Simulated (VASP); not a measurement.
# ZrGeSe (P4/nmm) in VASP: a series of runs

Aim: see how the results for ZrGeSe move with the level of theory and the settings. Levels: LDA, PBEsol. Tasks: relaxation of cell and atoms.

Everything below comes from runs of VASP 6.6.1. Logs are shortened: lines on timing, memory, paths and dates and some standing lists are left out, and cuts for length are marked.

## Step 1: Starting point

It takes space group P4/nmm (No. 129, tetragonal). Conventional cell: a = 3.606 Å, b = 3.606 Å, c = 8.084 Å, α = 90.00°, β = 90.00°, γ = 90.00°. Zr (site symmetry 4mm) has 5 Se at 2.72 to 2.86 Å and 4 Ge at 2.80 Å as nearest neighbours. Ge (site symmetry -4m2) is surrounded by 4 Ge at 2.55 Å and 4 Zr at 2.80 Å. Se (site symmetry 4mm) has 5 Zr at 2.72 to 2.86 Å as nearest neighbours.

## Step 2: Relaxation of cell and atoms, LDA, target pressure 6 GPa, at which the enthalpy is minimised

Contents of INCAR:

```
  PREC = Accurate
  ENCUT = 600
  EDIFF = 1E-7
  ISMEAR = 1
  SIGMA = 0.1
  LREAL = False
  LASPH = True
  NELM = 80
  ALGO = Normal
  ISIF = 3
  LWAVE = False
  LCHARG = False
  IBRION = 2
  NSW = 90
  EDIFFG = -0.005
  PSTRESS = 60.0
  KPAR = 2
```

Contents of KPOINTS:

```
regular mesh
0
Gamma
  10 10 6
```

Contents of POSCAR:

```
ZrGeSe                                  
1.0
    3.6057648281      0.0000000000      0.0000000000
    0.0000000000      3.6057648281      0.0000000000
    0.0000000000      0.0000000000      8.0838795288
  Zr              Ge              Se            
     2     2     2
Direct
     0.0000000000000000    0.5000000000000000    0.2643042169496915
     0.5000000000000000    0.0000000000000000    0.7356957830503084
     0.0000000000000000    0.0000000000000000    0.0000000000000000
     0.5000000000000000    0.5000000000000000    0.0000000000000000
     0.0000000000000000    0.5000000000000000    0.6185523388031120
     0.5000000000000000    0.0000000000000000    0.3814476611968882
```

Potentials or basis: VASP PAW LDA potentials, release 64 (Zr_sv, Ge_d, Se).

Command:

```
$ cat potpaw_LDA.64/Zr_sv/POTCAR potpaw_LDA.64/Ge_d/POTCAR potpaw_LDA.64/Se/POTCAR > POTCAR
$ mpirun -np 2 vasp_std > vasp.out
```

OUTCAR:

```text
PREC = Accurate
   ENCUT = 600
   EDIFF = 1E-7
   ISMEAR = 1
   LREAL = False
   LASPH = True
   NELM = 80
   ISIF = 3
   IBRION = 2
   NSW = 90
   EDIFFG = -0.005
   PSTRESS = 60.0

 ion  position               nearest neighbor table
   1  0.000  0.500  0.264-   6 2.72   6 2.72   6 2.72   6 2.72   4 2.80   4 2.80   3 2.80   3 2.80
                             5 2.86
   2  0.500  0.000  0.736-   5 2.72   5 2.72   5 2.72   5 2.72   4 2.80   3 2.80   3 2.80   4 2.80
                             6 2.86
   3  0.000  0.000  0.000-   4 2.55   4 2.55   4 2.55   4 2.55   2 2.80   2 2.80   1 2.80   1 2.80

   4  0.500  0.500  0.000-   3 2.55   3 2.55   3 2.55   3 2.55   2 2.80   1 2.80   1 2.80   2 2.80

   5  0.000  0.500  0.619-   2 2.72   2 2.72   2 2.72   2 2.72   1 2.86
   6  0.500  0.000  0.381-   1 2.72   1 2.72   1 2.72   1 2.72   2 2.86

  LATTYP: Found a simple tetragonal cell.
 ALAT       =     3.6057648281
 C/A-ratio  =     2.2419319934

  Lattice vectors:

 A1 = (   3.6057648281,   0.0000000000,   0.0000000000)
 A2 = (   0.0000000000,   3.6057648281,   0.0000000000)
 A3 = (   0.0000000000,   0.0000000000,   8.0838795288)

Analysis of symmetry for initial positions (statically):
=====================================================================
 Subroutine PRICEL returns:
 Original cell was already a primitive cell.

 Routine SETGRP: Setting up the symmetry group for a
 simple tetragonal supercell.

 Subroutine GETGRP returns: Found 16 space group operations
 (whereof  8 operations were pure point group operations)
 out of a pool of 16 trial point group operations.

The static configuration has the point symmetry D_2d.
 The point group associated with its full space group is D_4h.

Analysis of symmetry for dynamics (positions and initial velocities):
=====================================================================
 Subroutine PRICEL returns:
 Original cell was already a primitive cell.

 Routine SETGRP: Setting up the symmetry group for a
 simple tetragonal supercell.
[... 179 lines left out ...]
  energy-cutoff  :      600.00
  volume of cell :      105.10
      direct lattice vectors                 reciprocal lattice vectors
     3.605764828  0.000000000  0.000000000     0.277333672  0.000000000  0.000000000
     0.000000000  3.605764828  0.000000000     0.000000000  0.277333672  0.000000000
     0.000000000  0.000000000  8.083879529     0.000000000  0.000000000  0.123702982

 POSITION                                       TOTAL-FORCE (eV/Angst)
 -----------------------------------------------------------------------------------
      0.00000      1.80288      2.13660         0.000000      0.000000     -0.005909
      1.80288      0.00000      5.94728         0.000000     -0.000000      0.005909
      0.00000      0.00000      0.00000         0.000000      0.000000      0.000000
      1.80288      1.80288      0.00000         0.000000     -0.000000      0.000000
      0.00000      1.80288      5.00030         0.000000      0.000000      0.006714
      1.80288      0.00000      3.08358        -0.000000      0.000000     -0.006714
 -----------------------------------------------------------------------------------
    total drift:                                0.000000      0.000000      0.000000

  FREE ENERGIE OF THE ION-ELECTRON SYSTEM (eV)
  ---------------------------------------------------
  free  energy   TOTEN  =       -44.1949829002 eV

  energy  without entropy=      -44.1949302471  energy(sigma->0) =      -44.19496535

  enthalpy is  TOTEN    =       -40.2589810216 eV   P V=        3.9360018786

--------------------------------------- Ionic step        2  -------------------------------------------

 number of electron      64.0000008 magnetization

 Free energy of the ion-electron system (eV)
  ---------------------------------------------------
  ext. energy  EPLUGINS =         0.00000000
  ---------------------------------------------------
  free energy    TOTEN  =       -44.19537021 eV

  energy without entropy =      -44.19533308  energy(sigma->0) =      -44.19535783

 E-fermi :   9.5647     XC(G=0): -11.9554

 val. band max:        9.5643648298   @ k =   0.2000   0.2000   0.0000
 cond. band min:       9.5730240377   @ k =   0.4000   0.0000   0.0000
 fundamental gap:      0.0086592079
 Fermi energy:         9.5646540716

 k-point     1 :       0.0000    0.0000    0.0000
  band No.  band energies     occupation
      1     -39.6649      2.00000
      2     -39.6632      2.00000
      3     -17.9858      2.00000
      4     -17.9271      2.00000
      5     -17.8546      2.00000
      6     -17.8546      2.00000
[... 973 lines left out ...]
     37      11.1669     -0.00000
     38      12.1858      0.00000

 [... further k-points ...]

------------------------ aborting loop because EDIFF is reached ----------------------------------------

  FORCE on cell =-STRESS in cart. coord.  units (eV):
  Direction    XX          YY          ZZ          XY          YZ          ZX
  --------------------------------------------------------------------------------------
  -------------------------------------------------------------------------------------
  Total        3.9334358      3.9334358      3.9380187      0.0000000      0.0000000      0.0000000
  in kB       59.9551117     59.9551117     60.0249654      0.0000000      0.0000000      0.0000000
  external PRESSURE =      -0.0216037 kB  Pullay stress =      60.0000000 kB

 VOLUME and BASIS-vectors are now :
 -----------------------------------------------------------------------------
  energy-cutoff  :      600.00
  volume of cell :      105.11
      direct lattice vectors                 reciprocal lattice vectors
     3.606255500  0.000000000  0.000000000     0.277295938  0.000000000  0.000000000
     0.000000000  3.606255500  0.000000000     0.000000000  0.277295938  0.000000000
    -0.000000000  0.000000000  8.082457908    -0.000000000  0.000000000  0.123724740

 POSITION                                       TOTAL-FORCE (eV/Angst)
 -----------------------------------------------------------------------------------
     -0.00000      1.80313      2.13594        -0.000000     -0.000000      0.001127
      1.80313      3.60626      5.94652         0.000000      0.000000     -0.001127
      0.00000      0.00000      0.00000         0.000000     -0.000000      0.000000
      1.80313      1.80313      0.00000        -0.000000      0.000000      0.000000
     -0.00000      1.80313      4.99975        -0.000000      0.000000      0.004975
      1.80313      0.00000      3.08271         0.000000      0.000000     -0.004975
 -----------------------------------------------------------------------------------
    total drift:                                0.000000      0.000000      0.000000

  FREE ENERGIE OF THE ION-ELECTRON SYSTEM (eV)
  ---------------------------------------------------
  free  energy   TOTEN  =       -44.1953702072 eV

  energy  without entropy=      -44.1953330798  energy(sigma->0) =      -44.19535783

  enthalpy is  TOTEN    =       -40.2589894039 eV   P V=        3.9363808033

 reached required accuracy - stopping structural energy minimisation
```

CONTCAR:

```text
ZrGeSe
   1.00000000000000
     3.6062554998242193    0.0000000000000000    0.0000000000000000
     0.0000000000000000    3.6062554998242193    0.0000000000000000
    -0.0000000000000000    0.0000000000000000    8.0824579076758134
  Zr              Ge              Se
     2     2     2
Direct
     0.0000000000000000    0.5000000000000000    0.2642689535894222
     0.5000000000000000    1.0000000000000000    0.7357310464105778
     0.0000000000000000    0.0000000000000000    0.0000000000000000
     0.5000000000000000    0.5000000000000000    0.0000000000000000
     0.0000000000000000    0.5000000000000000    0.6185924079936279
     0.5000000000000000    0.0000000000000000    0.3814075920063721

  0.00000000E+00  0.00000000E+00  0.00000000E+00
  0.00000000E+00  0.00000000E+00  0.00000000E+00
  0.00000000E+00  0.00000000E+00  0.00000000E+00
  0.00000000E+00  0.00000000E+00  0.00000000E+00
  0.00000000E+00  0.00000000E+00  0.00000000E+00
  0.00000000E+00  0.00000000E+00  0.00000000E+00
```

Wall time 3.9 min (2 MPI ranks of Intel Xeon Platinum 8375C at 2.90GHz (Ice Lake), shared host); peak memory 0.47 GiB.

What came out:

* Free energy: -44.1954 eV
* Energy change on relaxing (the enthalpy is what falls): -0.1 meV/atom
* Ionic steps: 2
* Pressure after relaxing: 6.0 GPa
* Largest force after relaxing: 0.005 eV/Å
* Band gap on the k mesh: none (metal or under the smearing width)

Forces on the atoms (eV/Å):
```
Zr   0.000  0.000  0.001
Zr   0.000  0.000 -0.001
Ge   0.000  0.000  0.000
Ge   0.000  0.000  0.000
Se   0.000  0.000  0.005
Se   0.000  0.000 -0.005
```

Step by step:
```tsv
step	energy change (eV)	largest force (eV/Å)	pressure (GPa)	volume (Å³)
1	0.0000	0.0067	6.01	105.10
2	-0.0004	0.0050	6.00	105.11
```

Final structure:
```
Zr Ge Se
1.0
     3.60626    0.00000    0.00000
     0.00000    3.60626    0.00000
     0.00000    0.00000    8.08246
Zr Ge Se
2 2 2
Cartesian
  0.0000 1.8031 2.1359
  1.8031 3.6063 5.9465
  0.0000 0.0000 0.0000
  1.8031 1.8031 0.0000
  0.0000 1.8031 4.9997
  1.8031 0.0000 3.0827
```

Levels at points of the mesh, in eV from the Fermi level:
```csv
k point,band 30,band 31,band 32,band 33,band 34,band 35
"(0.00, 0.00, 0.00)",-1.76,-1.76,-0.83,-0.31,0.10,1.10
"(0.50, 0.00, 0.00)",-2.03,-0.74,-0.74,0.62,0.62,1.92
"(0.50, 0.50, 0.00)",-3.76,-2.44,-2.44,2.88,2.88,2.90
"(0.00, 0.00, 0.50)",-2.77,-1.67,-1.67,0.17,0.69,1.14
"(0.50, 0.00, 0.50)",-1.96,-0.43,-0.43,0.81,0.81,1.75
"(0.50, 0.50, 0.50)",-3.70,-2.42,-2.42,1.37,1.37,2.88
```

Caveat: the cell is relaxed towards a set pressure, so the enthalpy falls and the energy may rise.

## Step 3: Relaxation of cell and atoms, PBEsol

This run uses another cell than the first one, of 18.70 Å³/atom, 1.067 times its volume.

Contents of INCAR:

```
SYSTEM = ZrGeSe
PREC = Accurate ; ENCUT = 600
EDIFF = 1E-6 ; ISMEAR = 1
SIGMA = 0.1 ; LREAL = .False.
LASPH = .True. ; NELM = 80
ALGO = Normal ; ISIF = 3
LWAVE = .False. ; LCHARG = .False.
GGA = PS ; IBRION = 2
NSW = 90 ; EDIFFG = -0.01
KPAR = 2
```

Contents of KPOINTS:

```
regular mesh
0
Gamma
  10 10 6
  0 0 0
```

Contents of POSCAR:

```
ZrGeSe
1.0
    3.6900000000      0.0000000000      0.0000000000
    0.0000000000      3.6900000000      0.0000000000
    0.0000000000      0.0000000000      8.2400000000
Zr Ge Se
2 2 2
Direct
    0.0000000000      0.5000000000      0.2680000000
    0.5000000000      0.0000000000      0.7320000000
    0.0000000000      0.0000000000      0.0000000000
    0.5000000000      0.5000000000      0.0000000000
    0.0000000000      0.5000000000      0.6180000000
    0.5000000000      0.0000000000      0.3820000000
```

Potentials or basis: VASP PAW PBE potentials, release 64 (Zr_sv, Ge_d, Se).

Command:

```
$ cat potpaw_PBE.64/Zr_sv/POTCAR potpaw_PBE.64/Ge_d/POTCAR potpaw_PBE.64/Se/POTCAR > POTCAR
$ mpirun -np 2 vasp_std > vasp.out
```

OUTCAR:

```text
SYSTEM = ZrGeSe
   PREC = Accurate
   ENCUT = 600
   EDIFF = 1E-6
   ISMEAR = 1
   LREAL = .False.
   LASPH = .True.
   NELM = 80
   ISIF = 3
   GGA = PS
   IBRION = 2
   NSW = 90
   EDIFFG = -0.01

 ion  position               nearest neighbor table
   1  0.000  0.500  0.268-   6 2.77   6 2.77   6 2.77   6 2.77   4 2.88   4 2.88   3 2.88   3 2.88
                             5 2.88
   2  0.500  0.000  0.732-   5 2.77   5 2.77   5 2.77   5 2.77   4 2.88   3 2.88   3 2.88   4 2.88
                             6 2.88
   3  0.000  0.000  0.000-   4 2.61   4 2.61   4 2.61   4 2.61   2 2.88   2 2.88   1 2.88   1 2.88

   4  0.500  0.500  0.000-   3 2.61   3 2.61   3 2.61   3 2.61   2 2.88   1 2.88   1 2.88   2 2.88

   5  0.000  0.500  0.618-   2 2.77   2 2.77   2 2.77   2 2.77   1 2.88
   6  0.500  0.000  0.382-   1 2.77   1 2.77   1 2.77   1 2.77   2 2.88

  LATTYP: Found a simple tetragonal cell.
 ALAT       =     3.6900000000
 C/A-ratio  =     2.2330623306

[... 403 lines left out ...]

  energy without entropy =      -42.55704180  energy(sigma->0) =      -42.55639268

 E-fermi :   8.7259     XC(G=0): -11.5378

 val. band max:        8.6857436978   @ k =   0.0000   0.0000   0.3333
 cond. band min:       8.7348991719   @ k =   0.3000   0.1000   0.0000
 fundamental gap:      0.0491554741
 Fermi energy:         8.7259104123

 k-point     1 :       0.0000    0.0000    0.0000
  band No.  band energies     occupation
      1     -40.8559      2.00000
      2     -40.8549      2.00000
      3     -18.9793      2.00000
      4     -18.9401      2.00000
      5     -18.8979      2.00000
      6     -18.8979      2.00000
[... 973 lines left out ...]
     37      10.2649     -0.00000
     38      11.1868      0.00000

 [... further k-points ...]

------------------------ aborting loop because EDIFF is reached ----------------------------------------

  FORCE on cell =-STRESS in cart. coord.  units (eV):
  Direction    XX          YY          ZZ          XY          YZ          ZX
  --------------------------------------------------------------------------------------
  -------------------------------------------------------------------------------------
  Total       -0.0008327     -0.0008327     -0.0022677      0.0000000      0.0000000     -0.0000000
  in kB       -0.0118915     -0.0118915     -0.0323855      0.0000000      0.0000000     -0.0000000
  external PRESSURE =      -0.0187229 kB  Pullay stress =       0.0000000 kB
[... 21 lines left out ...]
  FREE ENERGIE OF THE ION-ELECTRON SYSTEM (eV)
  ---------------------------------------------------
  free  energy   TOTEN  =       -42.5560681280 eV

  energy  without entropy=      -42.5570417973  energy(sigma->0) =      -42.55639268

 reached required accuracy - stopping structural energy minimisation
```

It took 13 min on 2 MPI ranks of Intel Xeon Platinum 8488C (Sapphire Rapids), shared host; peak memory 0.53 GiB.

What came out:

- Free energy: -42.5561 eV
- Energy gained by relaxing: 3.3 meV/atom
- Ionic steps: 10
- Pressure after relaxing: 0.0 GPa
- Band gap on the k mesh: none (metal or under the smearing width)

The path:
```csv
step,energy change (eV),largest force (eV/Å),pressure (GPa),volume (Å³)
1,0.0000,0.4671,-0.19,112.20
2,-0.0144,0.1560,0.23,111.83
3,-0.0156,0.0878,0.43,111.70
4,-0.0187,0.0617,-0.30,112.45
5,-0.0187,0.0613,-0.39,112.48
6,-0.0195,0.0090,0.15,112.06
7,-0.0197,0.0241,-0.01,112.18
8,-0.0197,0.0235,0.01,112.18
9,-0.0197,0.0118,0.00,112.18
10,-0.0197,0.0011,0.00,112.19
```

Final structure:
```
Zr Ge Se
1.0
     3.68240    0.00000    0.00000
     0.00000    3.68240    0.00000
     0.00000    0.00000    8.27350
Zr Ge Se
2 2 2
Direct
  0.00000 0.50000 0.26296
  0.50000 0.00000 0.73704
  0.00000 0.00000 0.00000
  0.50000 0.50000 0.00000
  0.00000 0.50000 0.61998
  0.50000 0.00000 0.38002
```

Caveat: the PAW data sets were made with another functional, which shifts forces and pressure a little.

## Step 4: Relaxation of cell and atoms, PBEsol

This run uses another cell than the first one, of 18.70 Å³/atom, 1.067 times its volume.

Contents of INCAR:

```
SYSTEM = ZrGeSe
PREC = Accurate ; ENCUT = 600
EDIFF = 1E-7 ; ISMEAR = 1
SIGMA = 0.1 ; LREAL = .False.
LASPH = .True. ; NELM = 80
ALGO = Normal ; ISIF = 3
LWAVE = .False. ; LCHARG = .False.
GGA = PS ; IBRION = 2
NSW = 90 ; EDIFFG = -0.005
KPAR = 2
```

KPOINTS is that of step 3.

Contents of POSCAR:

```
ZrGeSe                                  
1.0
    3.6823955784     -0.0000000000      0.0000000000
    0.0000000000      3.6823955784      0.0000000000
    0.0000000000     -0.0000000000      8.2735010872
  Zr              Ge              Se            
     2     2     2
Direct
     0.0000000000000000    0.5000000000000000    0.2629580502437844
     0.5000000000000000    0.0000000000000000    0.7370419497562155
     0.0000000000000000    0.0000000000000000    0.0000000000000000
     0.5000000000000000    0.5000000000000000    0.0000000000000000
     1.0000000000000000    0.5000000000000000    0.6199767520853937
     0.5000000000000000    0.0000000000000000    0.3800232479146062
```

Command:

```
$ cat potpaw_PBE.64/Zr_sv/POTCAR potpaw_PBE.64/Ge_d/POTCAR potpaw_PBE.64/Se/POTCAR > POTCAR
$ mpirun -np 2 vasp_std > vasp.out
```

It took 2.8 min on 2 MPI ranks of Intel Xeon Platinum 8488C (Sapphire Rapids), shared host; peak memory 0.52 GiB.

Results (log left out):

- Free energy: -42.5561 eV
- Pressure after relaxing: 0.0 GPa
- Band gap on the k mesh: none (metal or under the smearing width)

Final structure:
```
Zr Ge Se
1.0
     3.68240    0.00000    0.00000
     0.00000    3.68240    0.00000
     0.00000    0.00000    8.27350
Zr Ge Se
2 2 2
Direct
  0.00000 0.50000 0.26296
  0.50000 0.00000 0.73704
  0.00000 0.00000 0.00000
  0.50000 0.50000 0.00000
  0.00000 0.50000 0.61998
  0.50000 0.00000 0.38002
```

Levels at points of the mesh, in eV from the Fermi level:
```csv
k point,band 28,band 29,band 30,band 31,band 32,band 33,band 34,band 35,band 36,band 37
"(0.00, 0.00, 0.00)",-2.72,-2.32,-1.79,-1.79,-0.90,-0.34,0.14,1.06,1.20,1.25
"(0.50, 0.00, 0.00)",-3.36,-1.94,-1.94,-0.66,-0.66,0.52,0.52,1.80,1.80,2.62
"(0.50, 0.50, 0.00)",-4.23,-3.70,-3.70,-2.32,-2.32,2.67,2.67,2.67,2.68,2.97
"(0.00, 0.00, 0.50)",-2.87,-2.87,-2.53,-1.71,-1.71,0.06,0.67,1.10,1.17,1.52
"(0.50, 0.00, 0.50)",-3.74,-1.82,-1.82,-0.40,-0.40,0.70,0.70,1.73,1.73,2.29
"(0.50, 0.50, 0.50)",-3.70,-3.52,-3.52,-2.31,-2.31,1.25,1.25,2.67,2.67,2.85
```

Caveat: the relaxation stopped at its first step, so nothing moved; the PAW data sets were made with another functional, which shifts forces and pressure a little.
